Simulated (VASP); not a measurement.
# K2LiScF6 (Fm-3m) in VASP: further runs

K2LiScF6 is run at these levels: PBEsol; tasks: single point, relaxation of cell and atoms.

Everything below comes from runs of VASP 6.6.1. Logs are shortened: lines on timing, memory, paths and dates and some standing lists are left out, and cuts for length are marked.

### 1 The cell of the first run

The structure is cubic, space group Fm-3m (No. 225). The conventional cell has a = 8.124 Å, b = 8.124 Å, c = 8.124 Å, α = 90.00°, β = 90.00°, γ = 90.00°. Within 3.8 Å of K (site symmetry -43m) lie 12 F at 2.87 Å and 4 Li at 3.52 Å and 4 Sc at 3.52 Å. Within 2.7 Å of Li (site symmetry m-3m) lie 6 F at 2.06 Å. Sc (site symmetry m-3m) has 6 F at 2.01 Å within 2.7 Å. F (site symmetry 4mm) has 1 Sc at 2.01 Å and 1 Li at 2.06 Å within 2.7 Å.

### 2 Single point, PBEsol

Input file INCAR:

```
SYSTEM = K2LiScF6
PREC = Accurate ; ENCUT = 520
EDIFF = 1E-6 ; ISMEAR = 0
SIGMA = 0.01 ; LREAL = .False.
LASPH = .True. ; NELM = 100
ALGO = Normal ; ISIF = 2
LWAVE = .False. ; LCHARG = .False.
GGA = PS ; NBANDS = 48
```

Input file KPOINTS:

```
Automatic mesh
0
Gamma
  6 6 6
  0 0 0
```

Input file POSCAR:

```
K2LiScF6
1.0
    0.0000000000      4.0618602016      4.0618602016
    4.0618602016      0.0000000000      4.0618602016
    4.0618602016      4.0618602016      0.0000000000
K Li Sc F
2 1 1 6
Direct
    0.2500000000      0.2500000000      0.2500000000
    0.7500000000      0.7500000000      0.7500000000
    0.5000000000      0.5000000000      0.5000000000
    0.0000000000      0.0000000000      0.0000000000
    0.2469940707      0.2469940707      0.7530059293
    0.2469940707      0.7530059293      0.7530059293
    0.7530059293      0.7530059293      0.2469940707
    0.2469940707      0.7530059293      0.2469940707
    0.7530059293      0.2469940707      0.7530059293
    0.7530059293      0.2469940707      0.2469940707
```

Potentials or basis: VASP PAW PBE potentials, release 64 (K_sv, Li_sv, Sc_sv, F).

The run is started by

```sh
> cat potpaw_PBE.64/K_sv/POTCAR potpaw_PBE.64/Li_sv/POTCAR potpaw_PBE.64/Sc_sv/POTCAR potpaw_PBE.64/F/POTCAR > POTCAR
> mpirun -np 1 vasp_std > vasp.out
```

OUTCAR:

```text
SYSTEM = K2LiScF6
   PREC = Accurate
   ENCUT = 520
   EDIFF = 1E-6
   ISMEAR = 0
   LREAL = .False.
   LASPH = .True.
   NELM = 100
   ISIF = 2
   GGA = PS

 ion  position               nearest neighbor table
   1  0.250  0.250  0.250-   4 3.52   4 3.52   4 3.52   4 3.52
   2  0.750  0.750  0.750-   4 3.52   4 3.52   4 3.52   4 3.52
   3  0.500  0.500  0.500-   5 2.06   6 2.06   7 2.06   8 2.06   9 2.06  10 2.06
   4  0.000  0.000  0.000-   5 2.01   6 2.01   7 2.01   8 2.01   9 2.01  10 2.01   2 3.52   2 3.52
                             1 3.52   2 3.52   2 3.52   1 3.52   1 3.52   1 3.52
   5  0.247  0.247  0.753-   4 2.01   3 2.06
   6  0.247  0.753  0.753-   4 2.01   3 2.06
   7  0.753  0.753  0.247-   4 2.01   3 2.06
   8  0.247  0.753  0.247-   4 2.01   3 2.06
   9  0.753  0.247  0.753-   4 2.01   3 2.06
  10  0.753  0.247  0.247-   4 2.01   3 2.06

  LATTYP: Found a face centered cubic cell.
 ALAT       =     8.1237204032

  Lattice vectors:

 A1 = (   0.0000000000,   4.0618602016,   4.0618602016)
 A2 = (   4.0618602016,   0.0000000000,   4.0618602016)
 A3 = (   4.0618602016,   4.0618602016,   0.0000000000)

Analysis of symmetry for initial positions (statically):
=====================================================================
 Subroutine PRICEL returns:
 Original cell was already a primitive cell.

 Routine SETGRP: Setting up the symmetry group for a
 face centered cubic supercell.

 Subroutine GETGRP returns: Found 48 space group operations
 (whereof 48 operations were pure point group operations)
 out of a pool of 48 trial point group operations.

The static configuration has the point symmetry O_h .

Analysis of symmetry for dynamics (positions and initial velocities):
=====================================================================
 Subroutine PRICEL returns:
 Original cell was already a primitive cell.

 Routine SETGRP: Setting up the symmetry group for a
 face centered cubic supercell.

 Subroutine GETGRP returns: Found 48 space group operations
 (whereof 48 operations were pure point group operations)
 out of a pool of 48 trial point group operations.

The dynamic configuration has the point symmetry O_h .

 Subroutine INISYM returns: Found 48 space group operations
 (whereof 48 operations are pure point group operations),
 and found     1 'primitive' translations

----------------------------------------------------------------------------------------

                                     Primitive cell

  volume of cell :     134.0309

  direct lattice vectors                    reciprocal lattice vectors
     0.000000000  4.061860202  4.061860202    -0.123096309  0.123096309  0.123096309
     4.061860202  0.000000000  4.061860202     0.123096309 -0.123096309  0.123096309
     4.061860202  4.061860202  0.000000000     0.123096309  0.123096309 -0.123096309

  length of vectors
     5.744337786  5.744337786  5.744337786     0.213209062  0.213209062  0.213209062

  position of ions in fractional coordinates (direct lattice)
     0.250000000  0.250000000  0.250000000
     0.750000000  0.750000000  0.750000000
     0.500000000  0.500000000  0.500000000
     0.000000000  0.000000000  0.000000000
     0.246994071  0.246994071  0.753005929
     0.246994071  0.753005929  0.753005929
     0.753005929  0.753005929  0.246994071
     0.246994071  0.753005929  0.246994071
     0.753005929  0.246994071  0.753005929
     0.753005929  0.246994071  0.246994071

  ion indices of the primitive-cell ions
   primitive index   ion index
                 1           1
                 2           2
                 3           3
                 4           4
                 5           5
                 6           6
                 7           7
                 8           8
                 9           9
                10          10

----------------------------------------------------------------------------------------

 KPOINTS: Automatic mesh

Automatic generation of k-mesh.
 Grid dimensions read from file:
 generate k-points for:    6    6    6

 Generating k-lattice:

  Cartesian coordinates                     Fractional coordinates (reciprocal lattice)
    -0.020516052  0.020516052  0.020516052     0.166666667  0.000000000  0.000000000
     0.020516052 -0.020516052  0.020516052     0.000000000  0.166666667  0.000000000
     0.020516052  0.020516052 -0.020516052     0.000000000  0.000000000  0.166666667

  Length of vectors
     0.035534844  0.035534844  0.035534844

  Shift w.r.t. Gamma in fractional coordinates (k-lattice)
     0.000000000  0.000000000  0.000000000

 Subroutine IBZKPT returns following result:
 ===========================================

 Found     16 irreducible k-points:

 Following reciprocal coordinates:
            Coordinates               Weight
  0.000000  0.000000  0.000000      1.000000
  0.166667  0.000000  0.000000      8.000000
  0.333333  0.000000  0.000000      8.000000
  0.500000  0.000000  0.000000      4.000000
  0.166667  0.166667  0.000000      6.000000
  0.333333  0.166667  0.000000     24.000000
[... 8 lines left out ...]
 -0.333333  0.333333  0.166667     24.000000
 -0.333333  0.500000  0.166667     12.000000
   k-points           NKPTS =     16   k-points in BZ     NKDIM =     16   number of bands    NBANDS=     48
   number of dos      NEDOS =    301   number of ions     NIONS =     10
   total plane-waves  NPLWV = 110592
   dimension x,y,z NGX =    48 NGY =   48 NGZ =   48
   dimension x,y,z NGXF=    96 NGYF=   96 NGZF=   96
   ions per type =               2   1   1   6
   NGX,Y,Z   is equivalent  to a cutoff of  13.89, 13.89, 13.89 a.u.
   NGXF,Y,Z  is equivalent  to a cutoff of  27.78, 27.78, 27.78 a.u.
 SYSTEM =  K2LiScF6
   PREC   = accura    normal or accurate (medium, high low for compatibility)
   ISTART =      0    job   : 0-new  1-cont  2-samecut
   ICHARG =      2    charge: 1-file 2-atom 10-const
   ISPIN  =      1    spin polarized calculation?
   LNONCOLLINEAR =      F non collinear calculations
   LSORBIT =      F    spin-orbit coupling
   LASPH  =      T    aspherical Exc in radial PAW
   ENCUT  =  520.0 eV  38.22 Ry    6.18 a.u.  10.68 10.68 10.68*2*pi/ulx,y,z
   NELM   =    100;   NELMIN=  2; NELMDL= -5     # of ELM steps
   EDIFF  = 0.1E-05   stopping-criterion for ELM
   LREAL  =      F    real-space projection
   EDIFFG = 0.1E-04   stopping-criterion for IOM
   NSW    =      0    number of steps for IOM
   IBRION =     -1    ionic relax: 0-MD 1-quasi-New 2-CG
   NFREE  =      0    steps in history (QN), initial steepest desc. (CG)
   ISIF   =      2    stress and relaxation
   ISYM   =      2    0-nonsym 1-usesym 2-fastsym
   POTIM  = 0.5000    time-step for ionic-motion
   TEBEG  =    0.0;   TEEND  =   0.0 temperature during run
   PSTRESS=    0.0 pullay stress
   NELECT =      74.0000    total number of electrons
   NUPDOWN=      -1.0000    fix difference up-down
   EMIN   =  10.00;   EMAX   =-10.00  energy-range for DOS
   EFERMI =   0.00;   METHOD = LEGACY
   ISMEAR =     0;   SIGMA  =   0.01  broadening in eV -4-tet -1-fermi 0-gaus
   EFERMI_NEDOS =   21; number of points for ismear=-14 and -15
   IALGO  =     38    algorithm
   IMIX   =      4    mixing-type and parameters
     AMIX     =   0.40;   BMIX     =  1.00
     AMIX_MAG =   1.60;   BMIX_MAG =  1.00
  volume/ion in A,a.u.               =      13.40        90.45
  Fermi-wavevector in a.u.,A,eV,Ry     =   1.343024  2.537947 24.541011  1.803713
  Thomas-Fermi vector in A             =   2.471131
   LORBIT       =      0    0 simple, 1 ext, 2 COOP (PROOUT), +10 PAW based schemes
   GGA     = PS    functional components
   LHFCALC =     F    Hartree Fock is set to
   AEXX    =    0.0000 exact exchange contribution
   IVDW    =     0    specifies the selected vdW correction
   LEPSILON=     F    determine dielectric tensor
   LRPA    =     F    only Hartree local field effects (RPA)
 non-spin polarized calculation
 Gauss-broadening in eV      SIGMA  =   0.01
  energy-cutoff  :      520.00
  volume of cell :      134.03
 maximum number of plane-waves:      3695
 NGX is ok and might be reduce to    48
   NGX = 21   NGY = 21   NGZ = 21

 number of electron      74.0000004 magnetization

 Free energy of the ion-electron system (eV)
  ---------------------------------------------------
  ext. energy  EPLUGINS =         0.00000000
  ---------------------------------------------------
  free energy    TOTEN  =       -56.06469581 eV

  energy without entropy =      -56.06469581  energy(sigma->0) =      -56.06469581

 E-fermi :  -1.9965     XC(G=0):  -9.7011

 val. band max:       -2.1057063077   @ k =   0.0000   0.0000   0.0000
 cond. band min:       4.8897257677   @ k =   0.0000   0.0000   0.0000
 fundamental gap:      6.9954320754
 Fermi energy:        -1.9965201935

 k-point     1 :       0.0000    0.0000    0.0000
  band No.  band energies     occupation
      1     -47.5861      2.00000
      2     -42.2392      2.00000
      3     -27.6576      2.00000
      4     -27.6110      2.00000
      5     -26.6620      2.00000
      6     -26.6620      2.00000
[... 40 lines left out ...]
     47       8.3947      0.00000
     48       8.3947      0.00000

 k-point     2 :       0.1667    0.0000    0.0000
  band No.  band energies     occupation
      1     -47.5861      2.00000
      2     -42.2391      2.00000
      3     -27.6551      2.00000
      4     -27.6134      2.00000
      5     -26.6617      2.00000
      6     -26.6617      2.00000
[... 40 lines left out ...]
     47       8.6730      0.00000
     48       8.6730      0.00000

 k-point     3 :       0.3333    0.0000    0.0000
  band No.  band energies     occupation
      1     -47.5860      2.00000
      2     -42.2391      2.00000
      3     -27.6470      2.00000
      4     -27.6212      2.00000
      5     -26.6610      2.00000
      6     -26.6610      2.00000
[... 40 lines left out ...]
     47       9.1856      0.00000
     48       9.1856      0.00000

 k-point     4 :       0.5000    0.0000    0.0000
  band No.  band energies     occupation
      1     -47.5860      2.00000
      2     -42.2390      2.00000
      3     -27.6371      2.00000
      4     -27.6310      2.00000
      5     -26.6606      2.00000
      6     -26.6606      2.00000
[... 550 lines left out ...]
     47       9.2365      0.00000
     48       9.6869      0.00000

 k-point    15 :      -0.3333    0.3333    0.1667
  band No.  band energies     occupation
      1     -47.5860      2.00000
      2     -42.2391      2.00000
      3     -27.6347      2.00000
      4     -27.6332      2.00000
      5     -26.6625      2.00000
      6     -26.6587      2.00000
[... 40 lines left out ...]
     47       9.3728      0.00000
     48       9.5024      0.00000

 k-point    16 :      -0.3333    0.5000    0.1667
  band No.  band energies     occupation
      1     -47.5860      2.00000
      2     -42.2391      2.00000
      3     -27.6398      2.00000
      4     -27.6280      2.00000
      5     -26.6633      2.00000
      6     -26.6607      2.00000
[... 40 lines left out ...]
     47       9.5073      0.00000
     48       9.7086      0.00000

------------------------ aborting loop because EDIFF is reached ----------------------------------------

  FORCE on cell =-STRESS in cart. coord.  units (eV):
  Direction    XX          YY          ZZ          XY          YZ          ZX
  --------------------------------------------------------------------------------------
  -------------------------------------------------------------------------------------
  Total        0.1825337      0.1825337      0.1825337      0.0000000     -0.0000000      0.0000000
  in kB        2.1819696      2.1819696      2.1819696      0.0000000     -0.0000000      0.0000000
  external PRESSURE =       2.1819696 kB  Pullay stress =       0.0000000 kB

 VOLUME and BASIS-vectors are now :
 -----------------------------------------------------------------------------
  energy-cutoff  :      520.00
  volume of cell :      134.03
      direct lattice vectors                 reciprocal lattice vectors
     0.000000000  4.061860202  4.061860202    -0.123096309  0.123096309  0.123096309
     4.061860202  0.000000000  4.061860202     0.123096309 -0.123096309  0.123096309
     4.061860202  4.061860202  0.000000000     0.123096309  0.123096309 -0.123096309

 POSITION                                       TOTAL-FORCE (eV/Angst)
 -----------------------------------------------------------------------------------
      2.03093      2.03093      2.03093        -0.000000     -0.000000     -0.000000
      6.09279      6.09279      6.09279         0.000000      0.000000     -0.000000
      4.06186      4.06186      4.06186         0.000000      0.000000     -0.000000
      0.00000      0.00000      0.00000         0.000000      0.000000     -0.000000
      4.06186      4.06186      2.00651         0.000000      0.000000      0.085588
      6.11721      4.06186      4.06186        -0.085588      0.000000     -0.000000
      4.06186      4.06186      6.11721         0.000000      0.000000     -0.085588
      4.06186      2.00651      4.06186         0.000000      0.085588     -0.000000
      4.06186      6.11721      4.06186         0.000000     -0.085588     -0.000000
      2.00651      4.06186      4.06186         0.085588      0.000000     -0.000000
 -----------------------------------------------------------------------------------
    total drift:                                0.000000      0.000000     -0.000000

  FREE ENERGIE OF THE ION-ELECTRON SYSTEM (eV)
  ---------------------------------------------------
  free  energy   TOTEN  =       -56.0646958127 eV

  energy  without entropy=      -56.0646958127  energy(sigma->0) =      -56.06469581
```

Wall time 82 s (1 thread of AMD EPYC 9R45 (Zen 5), shared host); peak memory 0.34 GiB.

What came out:

```
Free energy            : -56.0647 eV
Largest force          : 0.086 eV/Å
Band gap on the k mesh : 7.00 eV
```

Forces in eV/Å, atoms in the order of the input:
```
K    0.000  0.000  0.000
K    0.000  0.000  0.000
Li   0.000  0.000  0.000
Sc   0.000  0.000  0.000
F    0.000  0.000  0.086
F   -0.086  0.000  0.000
F    0.000  0.000 -0.086
F    0.000  0.086  0.000
F    0.000 -0.086  0.000
F    0.086  0.000  0.000
```

Caveat: the cutoff is under 1.25 times the usual one of these potentials, so pressure, stress and relaxed cells hold a basis-set (Pulay) error; the PAW data sets were made with another functional, which shifts forces and pressure a little. A k mesh can miss the band edges.

[end of part 1 of 2]
